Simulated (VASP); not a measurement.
# CsO2: convergence with the smearing and SCF threshold, part 3 of 3

How sensitive are energy, pressure and forces of CsO2 to the smearing and SCF threshold? The series runs use r2SCAN. The start is a cell from a database of measured crystal structures.

VASP 6.6.1; r2SCAN; plane waves and PAW (Cs_sv, O).

Still holding for the runs below: This run has no spin polarisation. Its electron count is odd, so without a moment it is a metal by construction. The k-mesh is coarse for a metal.

So far. Step 11 (Smearing: ISMEAR = 1, SIGMA = 0.5): Against the run before the energy at zero width moves by -12.69 meV an atom and the pressure by +0.16 GPa, after 14 cycles in 51 s. The entropy term T·S comes to 49.93 meV an atom in size. Step 12 (Smearing: ISMEAR = -5): Against the first of the series the energy at zero width moves by -0.46 meV an atom while the pressure stays within 0.01 GPa, after 14 cycles in 51 s.

## 14. SCF threshold: EDIFF = 0.01

This step: r2SCAN; plane waves and PAW (Cs_sv, O) (VASP 6.6.1).

EDIFF stops the electronic loop; forces need it tighter than energies do.

INCAR

```
SYSTEM = CsO2
PREC = Accurate
ENCUT = 520
EDIFF = 0.01
NELM = 100
ISMEAR = -1
SIGMA = 0.05
LREAL = .FALSE.
ALGO = Normal
METAGGA = R2SCAN
LASPH = .TRUE.
NBANDS = 16
LORBIT = 11
LWAVE = .FALSE.
LCHARG = .FALSE.
KPAR = 4
ISIF = 2
```

POSCAR

```
CsO2
1.0
   -2.2385000000      2.2385000000      3.6750000000
    2.2385000000     -2.2385000000      3.6750000000
    2.2385000000      2.2385000000     -3.6750000000
Cs O
1 2
Direct
    0.0000000000      0.0000000000      0.0000000000
    0.4189000000      0.4189000000      0.0000000000
    0.5811000000      0.5811000000      0.0000000000
```

KPOINTS

```
Automatic mesh
0
Gamma
7 7 7
0 0 0
```

Potentials, in the order of the species: Cs_sv and O (PBE family, release 64).

On the command line:

```sh
$ mpirun -np 4 vasp_std
```

What it wrote:

```text
[... set-up lines as in an earlier step ...]
 entering main loop
       N       E                     dE             d eps       ncg     rms          rms(c)
DAV:   1     0.101757926770E+03    0.10176E+03   -0.10518E+04  1280   0.116E+03
DAV:   2    -0.380093748923E+02   -0.13977E+03   -0.13688E+03  1688   0.243E+02
DAV:   3    -0.467075990286E+02   -0.86982E+01   -0.86197E+01  1496   0.669E+01
DAV:   4    -0.467783061266E+02   -0.70707E-01   -0.70184E-01  1744   0.630E+00
DAV:   5    -0.467789008785E+02   -0.59475E-03   -0.59466E-03  1224   0.595E-01    0.649E+00
DAV:   6    -0.388606857403E+02    0.79182E+01   -0.14146E+00  1720   0.953E+00    0.315E+00
DAV:   7    -0.387650219694E+02    0.95664E-01   -0.17424E+00  1688   0.111E+01    0.164E+00
DAV:   8    -0.387535822585E+02    0.11440E-01   -0.41700E-01  1480   0.436E+00    0.763E-01
DAV:   9    -0.387845456772E+02   -0.30963E-01   -0.99267E-02  1432   0.260E+00    0.951E-01
DAV:  10    -0.387600926929E+02    0.24453E-01   -0.11420E-01  1440   0.252E+00    0.124E-01
DAV:  11    -0.387607303848E+02   -0.63769E-03   -0.48397E-03   696   0.546E-01
   1 F= -.38760730E+02 E0= -.38727829E+02  d E =-.658029E-01
```

Wall time 40 s (4 MPI ranks of AMD EPYC 7R43, shared host); peak memory 0.8 GiB.

OUTCAR, selected parts (step 14):

```text
   NELECT =      21.0000    total number of electrons

 E-fermi :   1.2011

 k-point     1 :       0.0000    0.0000    0.0000
  band No.  band energies     occupation
    ...
      7      -6.7706      2.00000
      8      -5.8654      2.00000
      9      -5.8654      2.00000
     10       0.8528      1.99812
     11       0.8528      1.99812
     12       4.5603      0.00000
     13       5.7328      0.00000
     14       7.6026      0.00000
     15       7.9926      0.00000
     16       7.9930      0.00000

  Total       -0.4978656     -0.4978656     11.6187697      0.0000000      0.0000000      0.0000000
  in kB      -10.8290711    -10.8290711    252.7197563      0.0000000      0.0000000      0.0000000
  external PRESSURE =      77.0205380 kB  Pullay stress =       0.0000000 kB

 POSITION                                       TOTAL-FORCE (eV/Angst)
 -----------------------------------------------------------------------------------
      0.00000      0.00000      0.00000        -0.000000     -0.000000      0.000000
      0.00000      0.00000      3.07892        -0.000000     -0.000000    -10.499313
      0.00000      0.00000      4.27108         0.000000      0.000000     10.499313
 -----------------------------------------------------------------------------------
    total drift:                                0.000000      0.000000     -0.000000

  FREE ENERGIE OF THE ION-ELECTRON SYSTEM (eV)
  ---------------------------------------------------
  free  energy   TOTEN  =       -38.7607303848 eV

  energy  without entropy=      -38.6949274464  energy(sigma->0) =      -38.72782892

[... 8 parts as in an earlier step ...]

[... 9 further parts left out ...]
```

This step gave:

| Item | Value |
| --- | --- |
| SCF cycles | 11 |
| free energy (TOTEN) | -38.76 eV |
| energy at zero smearing | -38.73 eV |
| Fermi energy | 1.201 eV |
| pressure | 7.702 GPa |

The series starts at -12.9093 eV an atom and 7.70 GPa, after 11 cycles in 40 s.

## 15. SCF threshold: EDIFF = 0.001

Edit INCAR of step 14 so:

```diff
@@ -3,3 +3,3 @@
 ENCUT = 520
-EDIFF = 0.01
+EDIFF = 0.001
 NELM = 100
```

POSCAR is that of step 14.

KPOINTS is that of step 14.

On the command line:

```sh
$ mpirun -np 4 vasp_std
```

What it wrote:

```text
[... set-up lines as in an earlier step ...]
 entering main loop
       N       E                     dE             d eps       ncg     rms          rms(c)
[... 4 cycles as in an earlier step ...]
DAV:   5    -0.467789572122E+02   -0.65109E-03   -0.65107E-03  1496   0.595E-01    0.649E+00
DAV:   6    -0.388606702782E+02    0.79183E+01   -0.14163E+00  1720   0.955E+00    0.315E+00
DAV:   7    -0.387648430826E+02    0.95827E-01   -0.17367E+00  1688   0.110E+01    0.164E+00
DAV:   8    -0.387546414465E+02    0.10202E-01   -0.43325E-01  1480   0.444E+00    0.768E-01
DAV:   9    -0.387833546420E+02   -0.28713E-01   -0.87116E-02  1416   0.246E+00    0.925E-01
DAV:  10    -0.387600701255E+02    0.23285E-01   -0.11234E-01  1448   0.249E+00    0.124E-01
DAV:  11    -0.387607703601E+02   -0.70023E-03   -0.47854E-03  1464   0.531E-01
   1 F= -.38760770E+02 E0= -.38727866E+02  d E =-.658096E-01
```

Wall time 41 s (4 MPI ranks); peak memory 0.81 GiB; 2.7 min of CPU time.

OUTCAR, selected parts (step 15):

```text
  Total       -0.5399618     -0.5399618     11.5860982      0.0000000     -0.0000000     -0.0000000
  in kB      -11.7447036    -11.7447036    252.0091183      0.0000000     -0.0000000     -0.0000000
  external PRESSURE =      76.1732370 kB  Pullay stress =       0.0000000 kB

 POSITION                                       TOTAL-FORCE (eV/Angst)
 -----------------------------------------------------------------------------------
      0.00000      0.00000      0.00000        -0.000000     -0.000000     -0.000000
      0.00000      0.00000      3.07892         0.000000      0.000000    -10.531765
      0.00000      0.00000      4.27108         0.000000      0.000000     10.531765
 -----------------------------------------------------------------------------------
    total drift:                                0.000000      0.000000     -0.000000

  FREE ENERGIE OF THE ION-ELECTRON SYSTEM (eV)
  ---------------------------------------------------
  free  energy   TOTEN  =       -38.7607703601 eV

  energy  without entropy=      -38.6949607653  energy(sigma->0) =      -38.72786556

[... 2 parts as in an earlier step ...]

[... 1 further part left out ...]
[key lines of the parts left out:]
E-fermi :   1.2005
```

Against the run before the energy moves by -0.01 meV an atom and the pressure by -0.08 GPa, after 11 cycles in 41 s.

## 16. SCF threshold: EDIFF = 1E-04

Edit INCAR of step 15 so:

```diff
@@ -3,3 +3,3 @@
 ENCUT = 520
-EDIFF = 0.001
+EDIFF = 1E-04
 NELM = 100
```

POSCAR is that of step 15.

KPOINTS is that of step 15.

On the command line:

```sh
$ mpirun -np 4 vasp_std
```

What it wrote:

```text
[... set-up lines as in an earlier step ...]
 entering main loop
       N       E                     dE             d eps       ncg     rms          rms(c)
[... 10 cycles as in an earlier step ...]
DAV:  11    -0.387607703685E+02   -0.70024E-03   -0.47855E-03  1472   0.531E-01    0.466E-02
DAV:  12    -0.387607828745E+02   -0.12506E-04   -0.12950E-04  1384   0.975E-02
   1 F= -.38760783E+02 E0= -.38727838E+02  d E =-.658894E-01
```

Wall time 44 s (4 MPI ranks); peak memory 0.83 GiB.

Parts of OUTCAR (step 16):

```text
  Total       -0.4717004     -0.4717004     11.6464775      0.0000000     -0.0000000      0.0000000
  in kB      -10.2599511    -10.2599511    253.3224275      0.0000000     -0.0000000      0.0000000
  external PRESSURE =      77.6008417 kB  Pullay stress =       0.0000000 kB

 POSITION                                       TOTAL-FORCE (eV/Angst)
 -----------------------------------------------------------------------------------
      0.00000      0.00000      0.00000         0.000000      0.000000      0.000000
      0.00000      0.00000      3.07892        -0.000000     -0.000000    -10.545908
      0.00000      0.00000      4.27108        -0.000000     -0.000000     10.545908
 -----------------------------------------------------------------------------------
    total drift:                                0.000000      0.000000     -0.000000

  FREE ENERGIE OF THE ION-ELECTRON SYSTEM (eV)
  ---------------------------------------------------
  free  energy   TOTEN  =       -38.7607828745 eV

  energy  without entropy=      -38.6948934786  energy(sigma->0) =      -38.72783818

[... 2 parts as in an earlier step ...]

[... 1 further part left out ...]
[key lines of the parts left out:]
E-fermi :   1.1942
```

Against the run before the energy moves by +0.01 meV an atom and the pressure by +0.14 GPa, after 12 cycles in 44 s.

## 17. SCF threshold: EDIFF = 1E-05

Edit INCAR of step 16 so:

```diff
@@ -3,3 +3,3 @@
 ENCUT = 520
-EDIFF = 1E-04
+EDIFF = 1E-05
 NELM = 100
```

POSCAR is that of step 16.

KPOINTS is that of step 16.

On the command line:

```sh
$ mpirun -np 4 vasp_std
```

What it wrote:

```text
[... set-up lines as in an earlier step ...]
 entering main loop
       N       E                     dE             d eps       ncg     rms          rms(c)
[... 11 cycles as in an earlier step ...]
DAV:  12    -0.387607835192E+02   -0.13151E-04   -0.13595E-04  1736   0.975E-02    0.324E-02
DAV:  13    -0.387607903454E+02   -0.68262E-05   -0.13154E-04  1448   0.725E-02    0.698E-03
DAV:  14    -0.387607910946E+02   -0.74921E-06   -0.25691E-06   840   0.150E-02
   1 F= -.38760791E+02 E0= -.38727869E+02  d E =-.658450E-01
```

It took 50 s on 4 MPI ranks; peak memory 0.82 GiB.

Parts of OUTCAR (step 17):

```text
  Total       -0.6205621     -0.6205621     11.5155421      0.0000000      0.0000000      0.0000000
  in kB      -13.4978397    -13.4978397    250.4744542      0.0000000      0.0000000      0.0000000
  external PRESSURE =      74.4929249 kB  Pullay stress =       0.0000000 kB

 POSITION                                       TOTAL-FORCE (eV/Angst)
 -----------------------------------------------------------------------------------
      0.00000      0.00000      0.00000        -0.000000     -0.000000      0.000000
      0.00000      0.00000      3.07892        -0.000000     -0.000000    -10.563547
      0.00000      0.00000      4.27108         0.000000      0.000000     10.563547
 -----------------------------------------------------------------------------------
    total drift:                                0.000000      0.000000     -0.000000

  FREE ENERGIE OF THE ION-ELECTRON SYSTEM (eV)
  ---------------------------------------------------
  free  energy   TOTEN  =       -38.7607910946 eV

  energy  without entropy=      -38.6949461151  energy(sigma->0) =      -38.72786860

[... 2 parts as in an earlier step ...]

[... 1 further part left out ...]
[key lines of the parts left out:]
E-fermi :   1.2003
```

Against the run before the energy moves by -0.01 meV an atom and the pressure by -0.31 GPa, after 14 cycles in 50 s.

## 18. SCF threshold: EDIFF = 1E-06

Edit INCAR of step 17 so:

```diff
@@ -3,3 +3,3 @@
 ENCUT = 520
-EDIFF = 1E-05
+EDIFF = 1E-06
 NELM = 100
```

POSCAR is that of step 17.

KPOINTS is that of step 17.

On the command line:

```sh
$ mpirun -np 4 vasp_std
```

What it wrote:

```text
[... set-up lines as in an earlier step ...]
 entering main loop
       N       E                     dE             d eps       ncg     rms          rms(c)
[... 13 cycles as in an earlier step ...]
DAV:  14    -0.387607911018E+02   -0.75645E-06   -0.26429E-06  1304   0.150E-02
   1 F= -.38760791E+02 E0= -.38727869E+02  d E =-.658450E-01
```

Wall time 51 s (4 MPI ranks); peak memory 0.81 GiB; 3.3 min of CPU time.

OUTCAR, selected parts (step 18):

```text
  Total       -0.6202389     -0.6202389     11.5155131      0.0000000      0.0000000      0.0000000
  in kB      -13.4908118    -13.4908118    250.4738229      0.0000000      0.0000000      0.0000000
  external PRESSURE =      74.4973998 kB  Pullay stress =       0.0000000 kB

 POSITION                                       TOTAL-FORCE (eV/Angst)
 -----------------------------------------------------------------------------------
      0.00000      0.00000      0.00000         0.000000      0.000000      0.000000
      0.00000      0.00000      3.07892         0.000000      0.000000    -10.563602
      0.00000      0.00000      4.27108        -0.000000     -0.000000     10.563602
 -----------------------------------------------------------------------------------
    total drift:                                0.000000      0.000000     -0.000000

  FREE ENERGIE OF THE ION-ELECTRON SYSTEM (eV)
  ---------------------------------------------------
  free  energy   TOTEN  =       -38.7607911018 eV

  energy  without entropy=      -38.6949461227  energy(sigma->0) =      -38.72786861

[... 2 parts as in an earlier step ...]

[... 1 further part left out ...]
[key lines of the parts left out:]
E-fermi :   1.2003
```

Against the run before the energy stays within 0.01 meV an atom and the pressure within 0.01 GPa, after 14 cycles in 51 s.

## 19. SCF threshold: EDIFF = 1E-08

Edit INCAR of step 18 so:

```diff
@@ -3,3 +3,3 @@
 ENCUT = 520
-EDIFF = 1E-06
+EDIFF = 1E-08
 NELM = 100
```

POSCAR is that of step 18.

KPOINTS is that of step 18.

On the command line:

```sh
$ mpirun -np 4 vasp_std
```

What it wrote:

```text
[... set-up lines as in an earlier step ...]
 entering main loop
       N       E                     dE             d eps       ncg     rms          rms(c)
[... 13 cycles as in an earlier step ...]
DAV:  14    -0.387607911127E+02   -0.76729E-06   -0.27514E-06  1608   0.150E-02    0.358E-03
DAV:  15    -0.387607900875E+02    0.10252E-05   -0.35685E-07  1672   0.509E-03    0.212E-03
DAV:  16    -0.387607901017E+02   -0.14247E-07   -0.51495E-07  1592   0.467E-03    0.278E-04
DAV:  17    -0.387607902521E+02   -0.15041E-06   -0.19138E-08  1480   0.103E-03    0.852E-05
DAV:  18    -0.387607902545E+02   -0.24279E-08   -0.19332E-10   864   0.123E-04
   1 F= -.38760790E+02 E0= -.38727871E+02  d E =-.658376E-01
```

Wall time 64 s (4 MPI ranks); peak memory 0.83 GiB; 4.2 min of CPU time.

From OUTCAR (step 19):

```text
  Total       -0.6339372     -0.6339372     11.5039523      0.0000000     -0.0000000     -0.0000000
  in kB      -13.7887627    -13.7887627    250.2223648      0.0000000     -0.0000000     -0.0000000
  external PRESSURE =      74.2149465 kB  Pullay stress =       0.0000000 kB

 POSITION                                       TOTAL-FORCE (eV/Angst)
 -----------------------------------------------------------------------------------
      0.00000      0.00000      0.00000        -0.000000     -0.000000      0.000000
      0.00000      0.00000      3.07892         0.000000      0.000000    -10.566239
      0.00000      0.00000      4.27108         0.000000      0.000000     10.566239
 -----------------------------------------------------------------------------------
    total drift:                                0.000000      0.000000     -0.000000

  FREE ENERGIE OF THE ION-ELECTRON SYSTEM (eV)
  ---------------------------------------------------
  free  energy   TOTEN  =       -38.7607902545 eV

  energy  without entropy=      -38.6949526930  energy(sigma->0) =      -38.72787147

[... 2 parts as in an earlier step ...]

[... 1 further part left out ...]
[key lines of the parts left out:]
E-fermi :   1.2013
```

Against the run before the energy stays within 0.01 meV an atom; the pressure moves by -0.03 GPa, after 18 cycles in 64 s.

## 20. The SCF threshold series as a table

This step: convergence of r2SCAN results with the threshold; plane waves and PAW (VASP 6.6.1).

No new run; the numbers come from the runs before.

Differences are taken from the run with EDIFF = 1E-08. Results of the series, by row:

```
      setting     status  energy less the reference (meV/atom)  pressure (GPa)  largest force difference (meV/Å)  SCF cycles  wall time (s)
 EDIFF = 0.01  converged                               0.01418           7.702                             66.93          11             40
EDIFF = 0.001  converged                               0.00197           7.617                             34.47          11             41
EDIFF = 1E-04  converged                                0.0111            7.76                             20.33          12             44
EDIFF = 1E-05  converged                               9.57e-4           7.449                             2.692          14             50
EDIFF = 1E-06  converged                               9.53e-4            7.45                             2.637          14             51
EDIFF = 1E-08  converged                                     0           7.421                                 0          18             64
```

## 21. Outcome

| Quantity | Value |
| --- | --- |
| spread of the pressure over the smearing | 0.438 GPa |
| spread of the energy over the smearing | 35.0 meV/atom |
| SCF threshold from which the energy stays within 10 meV/atom of the reference | EDIFF = 0.01 |
| SCF threshold from which the energy stays within 1 meV/atom of the reference | EDIFF = 0.01 |
| SCF threshold from which the pressure stays within 0.2 GPa of the reference | EDIFF = 1E-05 |
| spread of the pressure over the SCF threshold | 0.339 GPa |
| spread of the energy over the SCF threshold | 0.0142 meV/atom |

**Reading.** The usual rule keeps the entropy term T·S under 1 meV an atom, which holds up to a width of 0.01 eV for Gaussian and 0.05 eV for first-order Methfessel-Paxton. That rule is made for Methfessel-Paxton; with the other schemes the zero-width estimate is the energy to use. Farthest in energy from the narrowest smearing lies ISMEAR = 0, SIGMA = 0.5 (-34.8 meV an atom, +0.44 GPa, 120.0 meV/Å in forces). On a fixed mesh a narrow width is not the exact answer for a metal: it samples the Fermi surface more noisily. From EDIFF = 0.01 on, the energy stays within 1 meV an atom of the reference, at 62 % of its time. The pressure holds within 0.2 GPa from EDIFF = 1E-05 on. The loosest stop saves 7 of 18 cycles and costs +0.0 meV an atom, +0.28 GPa, 66.9 meV/Å in forces.

[Lines on the potential files, build, host, timing and source positions are cut from VASP's logs without a mark.]

[Logs are printed without paths, hosts, clocks, repeated set-up lines and the standing remarks that a program may print on its own settings, such as how far it seeks lower states.]

[Hosts, paths, dates, database ids (printed as entryN), source tags and the programs' standing remarks are cut or masked in the printed files.]

[A measured line is paired with the nearest computed mode of its activity, which favours agreement.]

[In band tables of VASP the shares of atoms and orbitals are scaled to a sum of 1 inside the atoms' spheres.]
